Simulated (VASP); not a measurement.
# GaAs: formation energy of Al on the Ga site

Wanted: what Al on the Ga site costs in GaAs and how the lattice relaxes round it. The start is a cell from a database of measured crystal structures.

Main program and level: VASP 6.6.1; PBEsol; plane waves and PAW (As, Ga), in the first sound run; inputs show where later runs differ.

**Measured values to reproduce.**

For GaAs, zincblende (commercial semi-insulating (001) wafer, relaxed), “Investigation of Radiation Effect on Structural and Optical Properties of GaAs under High-Energy Electron Irradiation” (2022, pmc:9457441) gives, by high-resolution XRD, reciprocal space mapping: lattice constant a (cubic a from (004) reciprocal space maps; peak position was aligned …) 5.653 Å [Peak position aligned to 66.049 deg for all samples, so the value is effectively fixed by …].

For GaAs, zincblende (semi-insulating GaAs(001) reference substrate, 300 K), “Evidence of valence band perturbations in GaAsN/GaAs(001): A combined variable-angle spectroscopic ellipsometry and modulated photoreflectance investigation” (2008, arxiv:0805.2212) gives, by modulated photoreflectance, low-field lineshape fit: band gap (direct gap E0 at Gamma from PR) 1.418 ± 0.005 eV.

**1. The host crystal**

Symmetry: F-43m, No. 216, cubic system. The conventional cell has a = 5.654 Å, b = 5.654 Å, c = 5.654 Å, α = 90.00°, β = 90.00°, γ = 90.00°. As has 4 Ga at 2.45 Å nearest. Nearest to Ga lie 4 As at 2.45 Å. Farther neighbours are not listed.

Coordinates:

```cif
data_structure
_symmetry_space_group_name_H-M 'P 1'
_symmetry_Int_Tables_number 1
_cell_length_a 3.9978
_cell_length_b 3.9978
_cell_length_c 3.9978
_cell_angle_alpha 60.000
_cell_angle_beta 60.000
_cell_angle_gamma 60.000
_cell_volume 45.18
loop_
_atom_site_label
_atom_site_type_symbol
_atom_site_fract_x
_atom_site_fract_y
_atom_site_fract_z
_atom_site_occupancy
As1 As 0.75000 0.75000 0.75000 1
Ga2 Ga 0.00000 0.00000 0.00000 1
```

**2. Relaxing the host crystal**

First cell and atoms are relaxed at a raised cutoff, so that later runs start from this functional's own cell.

INCAR reads:

```
SYSTEM = GaAs
PREC = Accurate
ENCUT = 350
EDIFF = 1E-06
NELM = 120
ISMEAR = 0
SIGMA = 0.05
LREAL = .FALSE.
ALGO = Normal
GGA = PS
NBANDS = 10
LORBIT = 11
LWAVE = .FALSE.
LCHARG = .FALSE.
KPAR = 8
LASPH = .TRUE.
IBRION = 2
NSW = 40
ISIF = 3
EDIFFG = -0.02
POTIM = 0.4
```

POSCAR reads:

```
GaAs
1.0
    0.0000000000      2.8268500000      2.8268500000
    2.8268500000      0.0000000000      2.8268500000
    2.8268500000      2.8268500000      0.0000000000
As Ga
1 1
Direct
    0.7500000000      0.7500000000      0.7500000000
    0.0000000000      0.0000000000      0.0000000000
```

KPOINTS reads:

```
Automatic mesh
0
Gamma
6 6 6
0 0 0
```

The projector-augmented-wave data sets are As and Ga (PBE family, release 64).

Started as:

```sh
> mpirun -np 8 vasp_std
```

Output:

```text
[banner, memory and clock lines left out]
running    8 mpi-ranks, on    1 nodes
 distrk:  each k-point on    1 cores,    8 groups
 distr:  one band on    1 cores,    1 groups

 POSCAR found type information on POSCAR AsGa
 POSCAR found :  2 types and       2 ions
|                                                                             |
|           W    W    AA    RRRRR   N    N  II  N    N   GGGG   !!!           |
|           W    W   A  A   R    R  NN   N  II  NN   N  G    G  !!!           |
|           W    W  A    A  R    R  N N  N  II  N N  N  G       !!!           |
|           W WW W  AAAAAA  RRRRR   N  N N  II  N  N N  G  GGG   !            |
|           WW  WW  A    A  R   R   N   NN  II  N   NN  G    G                |
|           W    W  A    A  R    R  N    N  II  N    N   GGGG   !!!           |
|                                                                             |
|     For optimal performance we recommend to set                             |
|       NCORE = 2 up to number-of-cores-per-socket                            |
|     NCORE specifies how many cores store one orbital (NPAR=cpu/NCORE).      |
|     This setting can greatly improve the performance of VASP for DFT.       |
|     The default, NCORE=1 might be grossly inefficient on modern             |
|     multi-core architectures or massively parallel machines. Do your        |
|     Unfortunately you need to use the default for GW and RPA                |
|     calculations (for HF NCORE is supported but not extensively tested      |
|     yet).                                                                   |
|                                                                             |

|                                                                             |
|               ----> ADVICE to this user running VASP <----                  |
|                                                                             |
|     You enforced a specific xc type in the INCAR file but a different       |
|     [... a line on the potential file left out ...]
|     I HOPE YOU KNOW WHAT YOU ARE DOING!                                     |
|                                                                             |

 LDA part: xc-table for (Slater+PW92), standard interpolation
 POSCAR, INCAR and KPOINTS ok, starting setup
 FFT: planning ... GRIDC
 FFT: planning ... GRID_SOFT
 FFT: planning ... GRID
 WAVECAR not read
 entering main loop
       N       E                     dE             d eps       ncg     rms          rms(c)
DAV:   1     0.104855599194E+02    0.10486E+02   -0.27469E+03   320   0.499E+02
DAV:   2    -0.863364404505E+01   -0.19119E+02   -0.18263E+02   422   0.865E+01
DAV:   3    -0.925324888196E+01   -0.61960E+00   -0.61838E+00   388   0.154E+01
DAV:   4    -0.925574258140E+01   -0.24937E-02   -0.24935E-02   366   0.107E+00
DAV:   5    -0.925575090696E+01   -0.83256E-05   -0.83254E-05   390   0.636E-02    0.394E+00
DAV:   6    -0.909785542207E+01    0.15790E+00   -0.22580E-01   336   0.187E+00    0.231E+00
DAV:   7    -0.905246111832E+01    0.45394E-01   -0.12533E-01   354   0.157E+00    0.559E-01
DAV:   8    -0.905048337939E+01    0.19777E-02   -0.97789E-03   346   0.486E-01    0.901E-02
DAV:   9    -0.905061195965E+01   -0.12858E-03   -0.44771E-04   368   0.132E-01    0.524E-02
DAV:  10    -0.905064315197E+01   -0.31192E-04   -0.34545E-05   372   0.365E-02    0.822E-03
DAV:  11    -0.905064615158E+01   -0.29996E-05   -0.89784E-06   368   0.147E-02    0.642E-03
DAV:  12    -0.905064605481E+01    0.96771E-07   -0.12000E-06   220   0.531E-03
   1 F= -.90506461E+01 E0= -.90506461E+01  d E =-.905065E+01
 curvature:   0.00 expect dE= 0.000E+00 dE for cont linesearch  0.000E+00
 trial: gam= 0.00000 g(F)=  0.723E-47 g(S)=  0.557E-02 ort = 0.000E+00 (trialstep = 0.100E+01)
 search vector abs. value=  0.557E-02
 bond charge predicted
       N       E                     dE             d eps       ncg     rms          rms(c)
DAV:   1    -0.905686921418E+01   -0.62231E-02   -0.95535E-02   340   0.144E+00    0.305E-01
DAV:   2    -0.905378078028E+01    0.30884E-02   -0.53439E-03   336   0.354E-01    0.147E-01
DAV:   3    -0.905290545702E+01    0.87532E-03   -0.25570E-03   328   0.219E-01    0.489E-02
DAV:   4    -0.905284545540E+01    0.60002E-04   -0.13283E-04   350   0.577E-02    0.226E-02
DAV:   5    -0.905283835306E+01    0.71023E-05   -0.15797E-05   368   0.204E-02    0.137E-02
DAV:   6    -0.905283898419E+01   -0.63113E-06   -0.68657E-07   312   0.447E-03
   2 F= -.90528390E+01 E0= -.90528390E+01  d E =-.219293E-02
 trial-energy change:   -0.002193  1 .order   -0.002238   -0.005571    0.001095
 step:   0.8300(harm=  0.8358)  dis= 0.00000  next Energy=    -9.052932 (dE=-0.229E-02)
 bond charge predicted
       N       E                     dE             d eps       ncg     rms          rms(c)
DAV:   1    -0.905304320037E+01   -0.20485E-03   -0.27499E-03   344   0.246E-01    0.522E-02
DAV:   2    -0.905295550828E+01    0.87692E-04   -0.15174E-04   336   0.596E-02    0.253E-02
DAV:   3    -0.905293182376E+01    0.23685E-04   -0.74222E-05   328   0.373E-02    0.863E-03
DAV:   4    -0.905293058334E+01    0.12404E-05   -0.38039E-06   352   0.978E-03    0.399E-03
DAV:   5    -0.905293055552E+01    0.27816E-07   -0.45246E-07   168   0.351E-03
   3 F= -.90529306E+01 E0= -.90529306E+01  d E =-.228450E-02
 curvature:  -0.42 expect dE=-0.709E-07 dE for cont linesearch -0.709E-07
 trial: gam=-0.00549 g(F)=  0.110E-46 g(S)=  0.170E-06 ort = 0.308E-04 (trialstep = 0.966E+00)
 search vector abs. value=  0.105E-09
 reached required accuracy - stopping structural energy minimisation
```

The job ended after 7 s (8 MPI ranks of AMD EPYC 7R43, shared host; peak memory 0.93 GiB; 50 s of CPU time).

Lines that name or quote the potential files are left out of all logs, and their timing lines are given in words.

Parts of OUTCAR (step 2):

```text
ion  position               nearest neighbor table
   1  0.750  0.750  0.750-   2 2.45   2 2.45   2 2.45   2 2.45
   2  0.000  0.000  0.000-   1 2.45   1 2.45   1 2.45   1 2.45

  LATTYP: Found a face centered cubic cell.
 ALAT       =     5.6537000000

 Subroutine GETGRP returns: Found 24 space group operations
 (whereof 24 operations were pure point group operations)

The static configuration has the point symmetry T_d .

 Found     16 irreducible k-points:

   k-points           NKPTS =     16   k-points in BZ     NKDIM =     16   number of bands    NBANDS=     10

   dimension x,y,z NGX =    24 NGY =   24 NGZ =   24
   dimension x,y,z NGXF=    48 NGYF=   48 NGZF=   48

   ENCUT  =  350.0 eV  25.72 Ry    5.07 a.u.   6.10  6.10  6.10*2*pi/ulx,y,z

   NELECT =       8.0000    total number of electrons

 k-points in reciprocal lattice and weights: Automatic mesh
   0.00000000  0.00000000  0.00000000       0.005
   0.16666667  0.00000000  0.00000000       0.037
   0.33333333  0.00000000  0.00000000       0.037
   0.50000000  0.00000000  0.00000000       0.019
   0.16666667  0.16666667  0.00000000       0.028
   0.33333333  0.16666667  0.00000000       0.111
   0.50000000  0.16666667  0.00000000       0.111
  -0.33333333  0.16666667  0.00000000       0.111
  -0.16666667  0.16666667  0.00000000       0.056
[...]
-0.33333333  0.33333333  0.16666667       0.111
  -0.33333333  0.50000000  0.16666667       0.056

 average (electrostatic) potential at core
       1 -51.4475       2 -14.5567

 E-fermi :   2.7131

 k-point     1 :       0.0000    0.0000    0.0000
  band No.  band energies     occupation
      1     -10.1133      2.00000
      2       2.5100      2.00000
      3       2.5100      2.00000
      4       2.5100      2.00000
      5       2.9098      0.00000
      6       6.2270      0.00000
      7       6.2270      0.00000
      8       6.2270      0.00000
      9       9.8866      0.00000
    ...

 k-point     2 :       0.1667    0.0000    0.0000
  band No.  band energies     occupation
      1      -9.8221      2.00000
      2      -0.2183      2.00000
      3       2.1360      2.00000
      4       2.1360      2.00000
      5       4.0702      0.00000
      6       6.7670      0.00000
      7       6.7670      0.00000
      8       7.1094      0.00000
      9      11.2593      0.00000
    ...

 k-point     3 :       0.3333    0.0000    0.0000
  band No.  band energies     occupation
      1      -9.0628      2.00000
      2      -2.8421      2.00000
      3       1.6005      2.00000
      4       1.6005      2.00000
      5       3.6530      0.00000
      6       7.1749      0.00000
      7       7.1749      0.00000
      8       9.6076      0.00000
      9      11.0766      0.00000
    ...

  Total        0.0017130      0.0017130      0.0017130     -0.0000000     -0.0000000      0.0000000
  in kB        0.0598516      0.0598516      0.0598516     -0.0000000     -0.0000000      0.0000000
  external PRESSURE =       0.0598516 kB  Pullay stress =       0.0000000 kB

  energy-cutoff  :      350.00
  volume of cell :       45.86
      direct lattice vectors                 reciprocal lattice vectors
     0.000000000  2.840896178  2.840896178    -0.176000800  0.176000800  0.176000800
     2.840896178 -0.000000000  2.840896178     0.176000800 -0.176000800  0.176000800
     2.840896178  2.840896178 -0.000000000     0.176000800  0.176000800 -0.176000800

 POSITION                                       TOTAL-FORCE (eV/Angst)
 -----------------------------------------------------------------------------------
      4.26134      4.26134      4.26134        -0.000000     -0.000000     -0.000000
      0.00000      0.00000     -0.00000         0.000000      0.000000      0.000000
 -----------------------------------------------------------------------------------
    total drift:                               -0.000000     -0.000000     -0.000000

  FREE ENERGIE OF THE ION-ELECTRON SYSTEM (eV)
  ---------------------------------------------------
  free  energy   TOTEN  =        -9.0529305555 eV

  energy  without entropy=       -9.0529305555  energy(sigma->0) =       -9.05293056

 reached required accuracy - stopping structural energy minimisation

 total charge
# of ion       s       p       d       tot
------------------------------------------
    1        1.212   1.590   0.027   2.829
    2        1.090   1.189   0.134   2.414
--------------------------------------------------
tot          2.302   2.779   0.162   5.242

[... 3 further parts left out ...]
```

The gap is read on the k-mesh alone, so it is an upper bound where the band edges lie off the mesh. The PAW data sets were made with PBE, which is usual practice but a small mismatch for other functionals. The data set Ga keeps the semicore shell frozen, which is cheaper and a little less accurate. The run keeps the 24 symmetry operations of its start, so it cannot find a distortion of lower symmetry.

Step by step:

| step | energy less that of the first step (eV) | largest force (eV/Å) | pressure (GPa) | volume (Å³) |
| --- | --- | --- | --- | --- |
| 1 | 0.0000 | 0.0000 | 1.10 | 45.18 |
| 2 | -0.0022 | 0.0000 | -0.21 | 46.00 |
| 3 | -0.0023 | 0.0000 | 0.01 | 45.86 |

```csv
"conventional cell, symmetrised",before,after,change
a (Å),5.654,5.682,+0.5 %
b (Å),5.654,5.682,+0.5 %
c (Å),5.654,5.682,+0.5 %
volume (Å³/atom),22.59,22.93,+1.5 %
```

The relaxed structure:

```xyz
2
Lattice="0.0000 2.8409 2.8409 2.8409 0.0000 2.8409 2.8409 2.8409 0.0000" Properties=species:S:1:pos:R:3 pbc="T T T"
As    4.2613    4.2613    4.2613
Ga    0.0000    0.0000    0.0000
```

Numbers from this step:

| Item | Value |
| --- | --- |
| electronic cycles | 23 |
| electrons | 8 |
| free energy (TOTEN) | -9.053 eV |
| Fermi energy | 2.713 eV |
| labelled metallic, from the levels on this mesh | no |
| gap on the k-mesh | 0.3998 eV |
| least direct gap on the k-mesh | 0.3998 eV |

The run ended after 3 ionic steps, 0.002 eV below its first step, once forces and stress met EDIFFG = -0.02.

(Continued in part 2 of 5.)

[Lines on the potential files, build, host, timing and source positions are cut from VASP's logs without a mark.]

[Logs are printed without paths, hosts, clocks, repeated set-up lines and the standing remarks that a program may print on its own settings, such as how far it seeks lower states.]

[Hosts, paths, dates, database ids (printed as entryN), source tags and the programs' standing remarks are cut or masked in the printed files.]

[In band tables of VASP the shares of atoms and orbitals are scaled to a sum of 1 inside the atoms' spheres.]

[Runs that stopped without an error message from VASP are left out.]
